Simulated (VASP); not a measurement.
# LaNiC2 (Amm2) in VASP: notebook

Runs on LaNiC2. Level: r2SCAN. Tasks: relaxation of cell and atoms.

Everything below comes from runs of VASP 6.6.1. Logs are shortened: lines on timing, memory, paths and dates and some standing lists are left out, and cuts for length are marked.

## Step 1: Starting point

It takes space group Amm2 (No. 38, orthorhombic). Conventional cell: a = 3.997 Å, b = 4.539 Å, c = 6.119 Å, α = 90.00°, β = 90.00°, γ = 90.00°. Around La (site symmetry mm2) lie 8 C at 2.80 to 2.83 Å and 6 Ni at 3.10 to 3.11 Å. Around Ni (site symmetry mm2) lie 4 C at 1.97 to 2.02 Å. Around C (site symmetry m) lie 1 C at 1.36 Å.

The cell is a database's computed one.

## Step 2: Relaxation of cell and atoms, r2SCAN

The input, INCAR:

```
SYSTEM = LaNiC2
ALGO = Normal
EDIFF = 1E-7
EDIFFG = -0.002
ENCUT = 520
IBRION = 2
ISIF = 3
ISMEAR = 0
LASPH = .True.
LCHARG = .False.
LMIXTAU = .True.
LREAL = .False.
LWAVE = .False.
METAGGA = R2SCAN
NELM = 60
NSW = 80
PREC = Accurate
SIGMA = 0.1
```

The input, KPOINTS:

```
k-points
0
Gamma
  10 12 12
  0 0 0
```

The input, POSCAR:

```
LaNiC2
1.0
    3.9968026200      0.0000000000      0.0000000000
    0.0000000000      2.2694031300      3.0597332000
    0.0000000000     -2.2694031300      3.0597332000
La Ni C
1 1 2
Direct
    0.0000000000      0.0005396900      0.0005396900
    0.5000000000      0.6115784400      0.6115784400
    0.5000000000      0.4510784200      0.1518024500
    0.5000000000      0.1518024500      0.4510784200
```

Potentials or basis: VASP PAW PBE potentials, release 64 (La, Ni, C).

On the command line:

```console
$ cat potpaw_PBE.64/La/POTCAR potpaw_PBE.64/Ni/POTCAR potpaw_PBE.64/C/POTCAR > POTCAR
$ mpirun -np 1 vasp_std > vasp.out
```

OUTCAR:

```text
SYSTEM = LaNiC2
   EDIFF = 1E-7
   EDIFFG = -0.002
   ENCUT = 520
   IBRION = 2
   ISIF = 3
   ISMEAR = 0
   LASPH = .True.
   LREAL = .False.
   METAGGA = R2SCAN
   NELM = 60
   NSW = 80
   PREC = Accurate

 ion  position               nearest neighbor table
   1  0.000  0.001  0.001-   3 2.80   4 2.80   3 2.80   4 2.80   4 2.83   3 2.83   4 2.83   3 2.83
                             2 3.10   2 3.10   2 3.10   2 3.10   2 3.11   2 3.11
   2  0.500  0.612  0.612-   4 1.97   3 1.97   3 2.02   4 2.02   1 3.10   1 3.10   1 3.10   1 3.10
                             1 3.11   1 3.11
   3  0.500  0.451  0.152-   4 1.36   2 1.97   2 2.02   1 2.80   1 2.80   1 2.83   1 2.83
   4  0.500  0.152  0.451-   3 1.36   2 1.97   2 2.02   1 2.80   1 2.80   1 2.83   1 2.83

  LATTYP: Found a base centered orthorhombic cell.
 ALAT       =     4.5388062600
 B/A-ratio  =     1.3482545959
 C/A-ratio  =     0.8805845394

  Lattice vectors:

 A1 = (   0.0000000000,   2.2694031300,  -3.0597332000)
 A2 = (   0.0000000000,   2.2694031300,   3.0597332000)
 A3 = (   3.9968026200,   0.0000000000,   0.0000000000)

Analysis of symmetry for initial positions (statically):
=====================================================================
 Subroutine PRICEL returns:
 Original cell was already a primitive cell.

 Routine SETGRP: Setting up the symmetry group for a
 base centered orthorhombic supercell.

 Subroutine GETGRP returns: Found  4 space group operations
 (whereof  4 operations were pure point group operations)
 out of a pool of  8 trial point group operations.

The static configuration has the point symmetry C_2v.

Analysis of symmetry for dynamics (positions and initial velocities):
=====================================================================
 Subroutine PRICEL returns:
 Original cell was already a primitive cell.

 Routine SETGRP: Setting up the symmetry group for a
 base centered orthorhombic supercell.

 Subroutine GETGRP returns: Found  4 space group operations
 (whereof  4 operations were pure point group operations)
 out of a pool of  8 trial point group operations.

The dynamic configuration has the point symmetry C_2v.

 Subroutine INISYM returns: Found  4 space group operations
 (whereof  4 operations are pure point group operations),
 and found     1 'primitive' translations

----------------------------------------------------------------------------------------

                                     Primitive cell

  volume of cell :      55.5057

  direct lattice vectors                    reciprocal lattice vectors
     3.996802620  0.000000000  0.000000000     0.250199996  0.000000000  0.000000000
     0.000000000  2.269403130  3.059733200     0.000000000  0.220322248  0.163412941
     0.000000000 -2.269403130  3.059733200     0.000000000 -0.220322248  0.163412941

  length of vectors
     3.996802620  3.809482619  3.809482619     0.250199996  0.274309464  0.274309464

  position of ions in fractional coordinates (direct lattice)
     0.000000000  0.000539690  0.000539690
     0.500000000  0.611578440  0.611578440
     0.500000000  0.451078420  0.151802450
     0.500000000  0.151802450  0.451078420

  ion indices of the primitive-cell ions
   primitive index   ion index
                 1           1
                 2           2
                 3           3
                 4           4

----------------------------------------------------------------------------------------

 KPOINTS: k-points

Automatic generation of k-mesh.
 Grid dimensions read from file:
 generate k-points for:   10   12   12

 Generating k-lattice:

  Cartesian coordinates                     Fractional coordinates (reciprocal lattice)
     0.025020000  0.000000000  0.000000000     0.100000000  0.000000000  0.000000000
     0.000000000  0.018360187  0.013617745     0.000000000  0.083333333  0.000000000
     0.000000000 -0.018360187  0.013617745     0.000000000  0.000000000  0.083333333

  Length of vectors
     0.025020000  0.022859122  0.022859122

  Shift w.r.t. Gamma in fractional coordinates (k-lattice)
     0.000000000  0.000000000  0.000000000

 Subroutine IBZKPT returns following result:
 ===========================================

 Found    258 irreducible k-points:

 Following reciprocal coordinates:
            Coordinates               Weight
  0.000000  0.000000  0.000000      1.000000
  0.100000  0.000000  0.000000      2.000000
  0.200000  0.000000  0.000000      2.000000
  0.300000  0.000000  0.000000      2.000000
  0.400000  0.000000  0.000000      2.000000
  0.500000  0.000000  0.000000      1.000000
[... 16 lines left out ...]
  0.400000  0.250000  0.000000      8.000000
  0.500000  0.250000  0.000000      4.000000
 [... further k-points ...]
   k-points           NKPTS =    258   k-points in BZ     NKDIM =    258   number of bands    NBANDS=     18
   number of dos      NEDOS =    301   number of ions     NIONS =      4
   total plane-waves  NPLWV =  23520
   dimension x,y,z NGX =    30 NGY =   28 NGZ =   28
   dimension x,y,z NGXF=    60 NGYF=   56 NGZF=   56
   ions per type =               1   1   2
   NGX,Y,Z   is equivalent  to a cutoff of  12.48, 12.22, 12.22 a.u.
   NGXF,Y,Z  is equivalent  to a cutoff of  24.96, 24.44, 24.44 a.u.
 SYSTEM =  LaNiC2
   PREC   = accura    normal or accurate (medium, high low for compatibility)
   ISTART =      0    job   : 0-new  1-cont  2-samecut
   ICHARG =      2    charge: 1-file 2-atom 10-const
   ISPIN  =      1    spin polarized calculation?
   LNONCOLLINEAR =      F non collinear calculations
   LSORBIT =      F    spin-orbit coupling
   LASPH  =      T    aspherical Exc in radial PAW
   ENCUT  =  520.0 eV  38.22 Ry    6.18 a.u.   7.43  7.08  7.08*2*pi/ulx,y,z
   NELM   =     60;   NELMIN=  2; NELMDL= -5     # of ELM steps
   EDIFF  = 0.1E-06   stopping-criterion for ELM
   LREAL  =      F    real-space projection
   EDIFFG = -.2E-02   stopping-criterion for IOM
   NSW    =     80    number of steps for IOM
   IBRION =      2    ionic relax: 0-MD 1-quasi-New 2-CG
   NFREE  =      1    steps in history (QN), initial steepest desc. (CG)
   ISIF   =      3    stress and relaxation
   ISYM   =      2    0-nonsym 1-usesym 2-fastsym
   POTIM  = 0.5000    time-step for ionic-motion
   TEBEG  =    0.0;   TEEND  =   0.0 temperature during run
   PSTRESS=    0.0 pullay stress
   NELECT =      29.0000    total number of electrons
   NUPDOWN=      -1.0000    fix difference up-down
   EMIN   =  10.00;   EMAX   =-10.00  energy-range for DOS
   EFERMI =   0.00;   METHOD = LEGACY
   ISMEAR =     0;   SIGMA  =   0.10  broadening in eV -4-tet -1-fermi 0-gaus
   EFERMI_NEDOS =   21; number of points for ismear=-14 and -15
   IALGO  =     38    algorithm
   IMIX   =      4    mixing-type and parameters
     AMIX     =   0.40;   BMIX     =  1.00
     AMIX_MAG =   1.60;   BMIX_MAG =  1.00
  volume/ion in A,a.u.               =      13.88        93.64
  Fermi-wavevector in a.u.,A,eV,Ry     =   1.318545  2.491688 23.654547  1.738560
  Thomas-Fermi vector in A             =   2.448507
   LORBIT       =      0    0 simple, 1 ext, 2 COOP (PROOUT), +10 PAW based schemes
   METAGGA = R2SCAN    functional components
   LHFCALC =     F    Hartree Fock is set to
   AEXX    =    0.0000 exact exchange contribution
   IVDW    =     0    specifies the selected vdW correction
   LEPSILON=     F    determine dielectric tensor
   LRPA    =     F    only Hartree local field effects (RPA)
 conjugate gradient relaxation of ions
 non-spin polarized calculation
 Gauss-broadening in eV      SIGMA  =   0.10
  energy-cutoff  :      520.00
  volume of cell :       55.51
 maximum number of plane-waves:      1520
 NGX is ok and might be reduce to    30
   NGX = 15   NGY = 15   NGZ = 15

--------------------------------------- Ionic step        1  -------------------------------------------

 number of electron      28.9999996 magnetization

 Free energy of the ion-electron system (eV)
  ---------------------------------------------------
  ext. energy  EPLUGINS =         0.00000000
  ---------------------------------------------------
  free energy    TOTEN  =       -62.98889240 eV

  energy without entropy =      -62.97880835  energy(sigma->0) =      -62.98385038

------------------------ aborting loop because EDIFF is reached ----------------------------------------

  FORCE on cell =-STRESS in cart. coord.  units (eV):
  Direction    XX          YY          ZZ          XY          YZ          ZX
  --------------------------------------------------------------------------------------
  -------------------------------------------------------------------------------------
  Total        0.0889535      0.0851916      0.0674724      0.0000000      0.0000000      0.0000000
  in kB        2.5676481      2.4590618      1.9475967      0.0000000      0.0000000      0.0000000
  external PRESSURE =       2.3247689 kB  Pullay stress =       0.0000000 kB
[... 95 lines left out ...]
  FREE ENERGIE OF THE ION-ELECTRON SYSTEM (eV)
  ---------------------------------------------------
  free  energy   TOTEN  =       -62.9889780783 eV

  energy  without entropy=      -62.9788834448  energy(sigma->0) =      -62.98393076

[... ionic steps 4 to 8 ...]

--------------------------------------- Ionic step        9  -------------------------------------------

 number of electron      28.9999996 magnetization

------------------------ aborting loop because EDIFF is reached ----------------------------------------

  FORCE on cell =-STRESS in cart. coord.  units (eV):
  Direction    XX          YY          ZZ          XY          YZ          ZX
  --------------------------------------------------------------------------------------
  -------------------------------------------------------------------------------------
  Total        0.0009357      0.0067752     -0.0015589      0.0000000      0.0000000      0.0000000
  in kB        0.0269589      0.1951994     -0.0449134      0.0000000      0.0000000      0.0000000
  external PRESSURE =       0.0590816 kB  Pullay stress =       0.0000000 kB
[... 61 lines left out ...]
  energy  without entropy=      -62.9788794625  energy(sigma->0) =      -62.98393314

--------------------------------------- Ionic step       11  -------------------------------------------

 number of electron      28.9999996 magnetization

 Free energy of the ion-electron system (eV)
  ---------------------------------------------------
  ext. energy  EPLUGINS =         0.00000000
  ---------------------------------------------------
  free energy    TOTEN  =       -62.98898694 eV

  energy without entropy =      -62.97888047  energy(sigma->0) =      -62.98393371

 E-fermi :   9.2853     XC(G=0): -12.0652

 val. band max:        9.2798949089   @ k =   0.2000   0.3333   0.0833
 cond. band min:       9.2931023158   @ k =   0.1000   0.5000   0.0000
 fundamental gap:      0.0132074070
 Fermi energy:         9.2853275674

 k-point     1 :       0.0000    0.0000    0.0000
  band No.  band energies     occupation
      1     -24.4868      2.00000
      2      -7.7996      2.00000
      3      -7.7482      2.00000
      4      -7.6015      2.00000
      5      -6.8745      2.00000
      6       0.8399      2.00000
[... 10 lines left out ...]
     17      10.3078      0.00000
     18      11.5880      0.00000
[... 466 lines left out ...]
      2      -9.0935      2.00000
      3      -7.8767      2.00000
      4      -7.4429      2.00000
      5      -5.9052      2.00000
      6       0.7415      2.00000
[... 10 lines left out ...]
     17      11.0332      0.00000
     18      11.7895      0.00000

 [... further k-points ...]
[... 5 lines left out ...]
  --------------------------------------------------------------------------------------
  -------------------------------------------------------------------------------------
  Total       -0.0074202     -0.0048972     -0.0014497      0.0000000      0.0000000      0.0000000
  in kB       -0.2137770     -0.1410892     -0.0417662      0.0000000      0.0000000      0.0000000
  external PRESSURE =      -0.1322108 kB  Pullay stress =       0.0000000 kB
[... 19 lines left out ...]
  FREE ENERGIE OF THE ION-ELECTRON SYSTEM (eV)
  ---------------------------------------------------
  free  energy   TOTEN  =       -62.9889869418 eV

  energy  without entropy=      -62.9788804696  energy(sigma->0) =      -62.98393371

 reached required accuracy - stopping structural energy minimisation
```

Run time: 40 min. Hardware: 1 thread of Intel Xeon 6975P-C (Granite Rapids), shared host; peak memory 0.49 GiB.

Results:

```yaml
Free_energy: -62.9890 eV
Relaxed_volume: 13.90 Å³/atom
Relaxed_cell: a = 4.001 Å, b = 3.811 Å, c = 3.811 Å, α = 73.14°, β = 90.00°, γ = 90.00°
Space_group_after_relaxing_to_0.05_Å: Amm2 (No. 38)
Energy_gained_by_relaxing: 0.0 meV/atom
Ionic_steps: 11
Pressure_after_relaxing: 0.0 GPa
Band_gap_on_the_k_mesh: none (metal or under the smearing width)
```

Final structure:
```cif
data_structure
_symmetry_space_group_name_H-M 'P 1'
_symmetry_Int_Tables_number 1
_cell_length_a 4.0007
_cell_length_b 3.8112
_cell_length_c 3.8112
_cell_angle_alpha 73.138
_cell_angle_beta 90.000
_cell_angle_gamma 90.000
_cell_volume 55.61
loop_
_atom_site_label
_atom_site_type_symbol
_atom_site_fract_x
_atom_site_fract_y
_atom_site_fract_z
_atom_site_occupancy
La1 La 0.00000 0.00038 0.00038 1
Ni1 Ni 0.50000 0.61157 0.61157 1
C1 C 0.50000 0.45105 0.15200 1
C2 C 0.50000 0.15200 0.45105 1
```

Caveat: the PAW data sets were made with another functional, which shifts forces and pressure a little. Spin-orbit coupling is left out, which matters for the levels of La.

## Step 3: Relaxation of cell and atoms, r2SCAN

INCAR is that of step 2.

KPOINTS is that of step 2.

The input, POSCAR:

```
LaNiC2                                  
1.0
    4.0007017720      0.0000000000      0.0000000000
    0.0000000000      2.2706617328      3.0608842214
    0.0000000000     -2.2706617328      3.0608842214
  La              Ni              C             
     1     1     2
Direct
     0.0000000000000000    0.0003768388314295    0.0003768388314295
     0.5000000000000000    0.6115736756358732    0.6115736756358732
     0.5000000000000000    0.4510525358507798    0.1519959496819163
     0.5000000000000000    0.1519959496819163    0.4510525358507798
```

Potentials or basis: VASP PAW PBE potentials, release 64 (La, Ni, C).

On the command line:

```console
$ cat potpaw_PBE.64/La/POTCAR potpaw_PBE.64/Ni/POTCAR potpaw_PBE.64/C/POTCAR > POTCAR
$ mpirun -np 1 vasp_std > vasp.out
```

It took 9.5 min on 1 thread of Intel Xeon 6975P-C (Granite Rapids), shared host; peak memory 0.47 GiB.

It converged, with:

```yaml
Free_energy: -62.9890 eV
Pressure_after_relaxing: 0.0 GPa
Band_gap_on_the_k_mesh: none (metal or under the smearing width)
```

Final structure:
```
La Ni C
1.0
     4.00070    0.00000    0.00000
     0.00000    2.27066    3.06088
     0.00000   -2.27066    3.06088
La Ni C
1 1 2
Cartesian
  0.0000 0.0000 0.0023
  2.0004 0.0000 3.7439
  2.0004 0.6791 1.8459
  2.0004 -0.6791 1.8459
```

Levels at points of the mesh, in eV from the Fermi level:
```
           k point  band 12  band 13  band 14  band 15  band 16  band 17
(0.00, 0.00, 0.00)    -2.44    -1.76    -1.14     0.44     0.55     1.02
(0.50, 0.00, 0.00)    -2.31    -2.05    -0.91    -0.53     0.04     1.02
(0.00, 0.50, 0.00)    -2.66    -2.15    -1.43     0.20     0.73     2.38
(0.50, 0.50, 0.00)    -2.16    -1.91    -1.44    -0.65     1.83     2.07
(0.00, 0.50, 0.50)    -3.14    -2.28    -1.36     1.25     1.41     2.00
(0.50, 0.50, 0.50)    -2.27    -2.07    -1.72    -0.26     1.92     2.51
```

Caveat: the relaxation stopped at its first step, so nothing moved; the PAW data sets were made with another functional, which shifts forces and pressure a little. Spin-orbit coupling is left out, which matters for the levels of La.
